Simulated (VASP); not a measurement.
# HgPt (P4/mmm) in VASP: a series of runs

The runs below take HgPt through relaxation of cell and atoms, single point, with r2SCAN.

Everything below comes from runs of VASP 6.6.1. Logs are shortened: lines on timing, memory, paths and dates and some standing lists are left out, and cuts for length are marked.

## 1. The cell of the first run

It takes space group P4/mmm (No. 123, tetragonal). The conventional cell has a = 2.971 Å, b = 2.971 Å, c = 3.825 Å, α = 90.00°, β = 90.00°, γ = 90.00°. Within 3.9 Å of Hg (site symmetry 4/mmm) lie 8 Pt at 2.84 Å and 6 Hg at 2.97 to 3.83 Å. Pt (site symmetry 4/mmm) has 8 Hg at 2.84 Å and 6 Pt at 2.97 to 3.83 Å within 3.9 Å.

## 2. Relaxation of cell and atoms, r2SCAN

File POSCAR:

```
HgPt
1.0
    2.9710000000      0.0000000000      0.0000000000
    0.0000000000      2.9710000000      0.0000000000
    0.0000000000      0.0000000000      3.8250000000
Hg Pt
1 1
Direct
    0.0000000000      0.0000000000      0.0000000000
    0.5000000000      0.5000000000      0.5000000000
```

File INCAR.step1:

```
SYSTEM = HgPt
PREC = Accurate
ENCUT = 600
ISMEAR = -1
SIGMA = 0.1
LREAL = .FALSE.
LASPH = .TRUE.
NELM = 80
GGA = PE
ALGO = Normal
EDIFF = 1E-4
LWAVE = .TRUE.
LCHARG = .FALSE.
```

File INCAR.step2:

```
SYSTEM = HgPt
PREC = Accurate
ENCUT = 600
EDIFF = 1E-6
ISMEAR = -1
SIGMA = 0.1
LREAL = .FALSE.
LASPH = .TRUE.
NELM = 80
ALGO = Normal
ISIF = 3
LWAVE = .FALSE.
LCHARG = .FALSE.
METAGGA = R2SCAN
LMIXTAU = .TRUE.
IBRION = 2
NSW = 80
EDIFFG = -0.01
ISTART = 1
```

File KPOINTS:

```
regular mesh
0
G
  11 11 8
  0 0 0
```

Potentials or basis: VASP PAW PBE potentials, release 64 (Hg, Pt).

The run is started by

```
$ cat potpaw_PBE.64/Hg/POTCAR potpaw_PBE.64/Pt/POTCAR > POTCAR
$ cp INCAR.step1 INCAR
$ mpirun -np 1 vasp_std > vasp.out
$ cp INCAR.step2 INCAR
$ mpirun -np 1 vasp_std > vasp.out
```

OUTCAR:

```text
SYSTEM = HgPt
   PREC = Accurate
   ENCUT = 600
   EDIFF = 1E-6
   ISMEAR = -1
   LREAL = .FALSE.
   LASPH = .TRUE.
   NELM = 80
   ISIF = 3
   METAGGA = R2SCAN
   IBRION = 2
   NSW = 80
   EDIFFG = -0.01
   ISTART = 1

 ion  position               nearest neighbor table
   1  0.000  0.000  0.000-   2 2.84   2 2.84   2 2.84   2 2.84   2 2.84   2 2.84   2 2.84   2 2.84

   2  0.500  0.500  0.500-   1 2.84   1 2.84   1 2.84   1 2.84   1 2.84   1 2.84   1 2.84   1 2.84

  LATTYP: Found a simple tetragonal cell.
 ALAT       =     2.9710000000
 C/A-ratio  =     1.2874453046

  Lattice vectors:

 A1 = (   2.9710000000,   0.0000000000,   0.0000000000)
 A2 = (   0.0000000000,   2.9710000000,   0.0000000000)
 A3 = (   0.0000000000,   0.0000000000,   3.8250000000)

Analysis of symmetry for initial positions (statically):
=====================================================================
 Subroutine PRICEL returns:
 Original cell was already a primitive cell.

 Routine SETGRP: Setting up the symmetry group for a
 simple tetragonal supercell.

 Subroutine GETGRP returns: Found 16 space group operations
 (whereof 16 operations were pure point group operations)
 out of a pool of 16 trial point group operations.

The static configuration has the point symmetry D_4h.

Analysis of symmetry for dynamics (positions and initial velocities):
=====================================================================
 Subroutine PRICEL returns:
 Original cell was already a primitive cell.

 Routine SETGRP: Setting up the symmetry group for a
 simple tetragonal supercell.

 Subroutine GETGRP returns: Found 16 space group operations
 (whereof 16 operations were pure point group operations)
 out of a pool of 16 trial point group operations.

The dynamic configuration has the point symmetry D_4h.

 Subroutine INISYM returns: Found 16 space group operations
 (whereof 16 operations are pure point group operations),
 and found     1 'primitive' translations

----------------------------------------------------------------------------------------

                                     Primitive cell

  volume of cell :      33.7627

  direct lattice vectors                    reciprocal lattice vectors
     2.971000000  0.000000000  0.000000000     0.336587008  0.000000000  0.000000000
     0.000000000  2.971000000  0.000000000     0.000000000  0.336587008  0.000000000
     0.000000000  0.000000000  3.825000000     0.000000000  0.000000000  0.261437908

  length of vectors
     2.971000000  2.971000000  3.825000000     0.336587008  0.336587008  0.261437908

  position of ions in fractional coordinates (direct lattice)
     0.000000000  0.000000000  0.000000000
     0.500000000  0.500000000  0.500000000

  ion indices of the primitive-cell ions
   primitive index   ion index
                 1           1
                 2           2

----------------------------------------------------------------------------------------

 KPOINTS: regular mesh

Automatic generation of k-mesh.
 Grid dimensions read from file:
 generate k-points for:   11   11    8

 Generating k-lattice:

  Cartesian coordinates                     Fractional coordinates (reciprocal lattice)
     0.030598819  0.000000000  0.000000000     0.090909091  0.000000000  0.000000000
     0.000000000  0.030598819  0.000000000     0.000000000  0.090909091  0.000000000
     0.000000000  0.000000000  0.032679739     0.000000000  0.000000000  0.125000000

  Length of vectors
     0.030598819  0.030598819  0.032679739

  Shift w.r.t. Gamma in fractional coordinates (k-lattice)
     0.000000000  0.000000000  0.000000000

 Subroutine IBZKPT returns following result:
 ===========================================

 Found    105 irreducible k-points:

 Following reciprocal coordinates:
            Coordinates               Weight
  0.000000  0.000000  0.000000      1.000000
  0.090909  0.000000  0.000000      4.000000
  0.181818  0.000000  0.000000      4.000000
  0.272727  0.000000  0.000000      4.000000
  0.363636  0.000000  0.000000      4.000000
  0.454545  0.000000  0.000000      4.000000
[... 16 lines left out ...]
  0.090909  0.000000  0.125000      8.000000
  0.181818  0.000000  0.125000      8.000000
 [... further k-points ...]
   k-points           NKPTS =    105   k-points in BZ     NKDIM =    105   number of bands    NBANDS=     15
   number of dos      NEDOS =    301   number of ions     NIONS =      2
   total plane-waves  NPLWV =  18432
   dimension x,y,z NGX =    24 NGY =   24 NGZ =   32
   dimension x,y,z NGXF=    48 NGYF=   48 NGZF=   64
   ions per type =               1   1
   NGX,Y,Z   is equivalent  to a cutoff of  13.43, 13.43, 13.91 a.u.
   NGXF,Y,Z  is equivalent  to a cutoff of  26.86, 26.86, 27.82 a.u.
 SYSTEM =  HgPt
   PREC   = accura    normal or accurate (medium, high low for compatibility)
   ISTART =      1    job   : 0-new  1-cont  2-samecut
   ICHARG =      0    charge: 1-file 2-atom 10-const
   ISPIN  =      1    spin polarized calculation?
   LNONCOLLINEAR =      F non collinear calculations
   LSORBIT =      F    spin-orbit coupling
   LASPH  =      T    aspherical Exc in radial PAW
   ENCUT  =  600.0 eV  44.10 Ry    6.64 a.u.   5.93  5.93  7.64*2*pi/ulx,y,z
   NELM   =     80;   NELMIN=  2; NELMDL=  0     # of ELM steps
   EDIFF  = 0.1E-05   stopping-criterion for ELM
   LREAL  =      F    real-space projection
   EDIFFG = -.1E-01   stopping-criterion for IOM
   NSW    =     80    number of steps for IOM
   IBRION =      2    ionic relax: 0-MD 1-quasi-New 2-CG
   NFREE  =      1    steps in history (QN), initial steepest desc. (CG)
   ISIF   =      3    stress and relaxation
   ISYM   =      2    0-nonsym 1-usesym 2-fastsym
   POTIM  = 0.5000    time-step for ionic-motion
   TEBEG  =    0.0;   TEEND  =   0.0 temperature during run
   PSTRESS=    0.0 pullay stress
   NELECT =      22.0000    total number of electrons
   NUPDOWN=      -1.0000    fix difference up-down
   EMIN   =  10.00;   EMAX   =-10.00  energy-range for DOS
   EFERMI =   0.00;   METHOD = LEGACY
   ISMEAR =    -1;   SIGMA  =   0.10  broadening in eV -4-tet -1-fermi 0-gaus
   EFERMI_NEDOS =   21; number of points for ismear=-14 and -15
   IALGO  =     38    algorithm
   IMIX   =      4    mixing-type and parameters
     AMIX     =   0.40;   BMIX     =  1.00
     AMIX_MAG =   1.60;   BMIX_MAG =  1.00
  volume/ion in A,a.u.               =      16.88       113.92
  Fermi-wavevector in a.u.,A,eV,Ry     =   1.419287  2.682063 27.407233  2.014375
  Thomas-Fermi vector in A             =   2.540323
   LORBIT       =      0    0 simple, 1 ext, 2 COOP (PROOUT), +10 PAW based schemes
   METAGGA = R2SCAN    functional components
   LHFCALC =     F    Hartree Fock is set to
   AEXX    =    0.0000 exact exchange contribution
   IVDW    =     0    specifies the selected vdW correction
   LEPSILON=     F    determine dielectric tensor
   LRPA    =     F    only Hartree local field effects (RPA)
 conjugate gradient relaxation of ions
 non-spin polarized calculation
  energy-cutoff  :      600.00
  volume of cell :       33.76
 maximum number of plane-waves:      1155
 NGX is ok and might be reduce to    24
   NGX = 11   NGY = 11   NGZ = 15

--------------------------------------- Ionic step        1  -------------------------------------------

 number of electron      22.0000001 magnetization

 Free energy of the ion-electron system (eV)
  ---------------------------------------------------
  ext. energy  EPLUGINS =         0.00000000
  ---------------------------------------------------
  free energy    TOTEN  =      -100.77063730 eV

  energy without entropy =     -100.75359569  energy(sigma->0) =     -100.76211650

------------------------ aborting loop because EDIFF is reached ----------------------------------------

  FORCE on cell =-STRESS in cart. coord.  units (eV):
  Direction    XX          YY          ZZ          XY          YZ          ZX
  --------------------------------------------------------------------------------------
  -------------------------------------------------------------------------------------
  Total        1.9580830      1.9580830      2.2118049      0.0000000      0.0000000      0.0000000
  in kB       92.9190852     92.9190852    104.9592352      0.0000000      0.0000000      0.0000000
  external PRESSURE =      96.9324685 kB  Pullay stress =       0.0000000 kB
[... 273 lines left out ...]
  energy  without entropy=     -100.8041403846  energy(sigma->0) =     -100.81320390

--------------------------------------- Ionic step        9  -------------------------------------------

 number of electron      22.0000001 magnetization

 Free energy of the ion-electron system (eV)
  ---------------------------------------------------
  ext. energy  EPLUGINS =         0.00000000
  ---------------------------------------------------
  free energy    TOTEN  =      -100.82235257 eV

  energy without entropy =     -100.80425540  energy(sigma->0) =     -100.81330399

 E-fermi :   6.6506     XC(G=0): -13.4078

 val. band max:        6.5713701046   @ k =   0.2727   0.0909   0.3750
 cond. band min:       6.7302169723   @ k =   0.4545   0.0000   0.3750
 fundamental gap:      0.1588468678
 Fermi energy:         6.6506221012

 k-point     1 :       0.0000    0.0000    0.0000
  band No.  band energies     occupation
      1      -3.7577      2.00000
      2      -2.2466      2.00000
      3      -1.9734      2.00000
      4      -0.6072      2.00000
      5      -0.6072      2.00000
      6      -0.0500      2.00000
      7       2.7700      2.00000
      8       3.5471      2.00000
      9       5.4151      1.99999
     10       5.4151      1.99999
     11       5.7003      1.99985
     12       8.2608      0.00000
     13      13.0027      0.00000
     14      15.5649      0.00000
     15      15.5649      0.00000
[... 397 lines left out ...]
 k-point    24 :       0.1818    0.0000    0.1250
  band No.  band energies     occupation
      1      -2.9199      2.00000
      2      -1.9395      2.00000
      3      -1.5720      2.00000
      4      -0.8033      2.00000
      5      -0.5163      2.00000
      6      -0.2379      2.00000
      7       2.9019      2.00000
      8       3.5816      2.00000
      9       4.0698      2.00000
     10       5.0592      2.00000
     11       5.4087      1.99999
     12       8.8725      0.00000
     13      11.8015      0.00000
     14      16.2019      0.00000
     15      17.2491      0.00000

 [... further k-points ...]
[... 5 lines left out ...]
  --------------------------------------------------------------------------------------
  -------------------------------------------------------------------------------------
  Total        0.0030419      0.0030419      0.0028254      0.0000000      0.0000000      0.0000000
  in kB        0.1371561      0.1371561      0.1273951      0.0000000      0.0000000      0.0000000
  external PRESSURE =       0.1339024 kB  Pullay stress =       0.0000000 kB
[... 17 lines left out ...]
  FREE ENERGIE OF THE ION-ELECTRON SYSTEM (eV)
  ---------------------------------------------------
  free  energy   TOTEN  =      -100.8223525701 eV

  energy  without entropy=     -100.8042554023  energy(sigma->0) =     -100.81330399

 reached required accuracy - stopping structural energy minimisation
```

Wall time 12 min (1 thread of Intel Xeon Platinum 8488C (Sapphire Rapids), shared host); peak memory 0.22 GiB.

What came out:

| Property | Result |
| --- | --- |
| Free energy | -100.8224 eV |
| Relaxed volume | 17.77 Å³/atom |
| Relaxed cell | a = 3.006 Å, b = 3.006 Å, c = 3.932 Å, α = 90.00°, β = 90.00°, γ = 90.00° |
| Space group after relaxing (to 0.1 Å) | P4/mmm (No. 123) |
| Energy gained by relaxing | 25.9 meV/atom |
| Ionic steps | 9 |
| Pressure after relaxing | 0.0 GPa |
| Band gap on the k mesh | zero (bands 11 and 12 overlap by 3.34 eV) |

Step by step:
| step | energy change (eV) | largest force (eV/Å) | pressure (GPa) | volume (Å³) |
| --- | --- | --- | --- | --- |
| 1 | 0.0000 | 0.0000 | 9.69 | 33.76 |
| 2 | 0.0870 | 0.0000 | -11.47 | 39.00 |
| 3 | -0.0508 | 0.0000 | -0.24 | 35.60 |
| 4 | -0.0509 | 0.0000 | -0.05 | 35.55 |
| 5 | -0.0509 | 0.0000 | 0.11 | 35.52 |
| 6 | -0.0513 | 0.0000 | 0.11 | 35.51 |
| 7 | -0.0517 | 0.0000 | 0.14 | 35.51 |
| 8 | -0.0516 | 0.0000 | -0.34 | 35.61 |
| 9 | -0.0517 | 0.0000 | 0.01 | 35.53 |

Final structure:
```
CELL_PARAMETERS angstrom
3.00614 0.00000 0.00000
0.00000 3.00614 0.00000
0.00000 0.00000 3.93207
ATOMIC_POSITIONS crystal
Hg 0.00000 0.00000 0.00000
Pt 0.50000 0.50000 0.50000
```

Caveat: the PAW data sets were made with another functional, which shifts forces and pressure a little; spin-orbit coupling is left out, which moves the levels of the heavy elements. Zero-point motion and thermal expansion aren't in these numbers.

(Part 1 of 2 ends here.)

The gap in the log of VASP goes by the Fermi energy; the results here count the filled bands.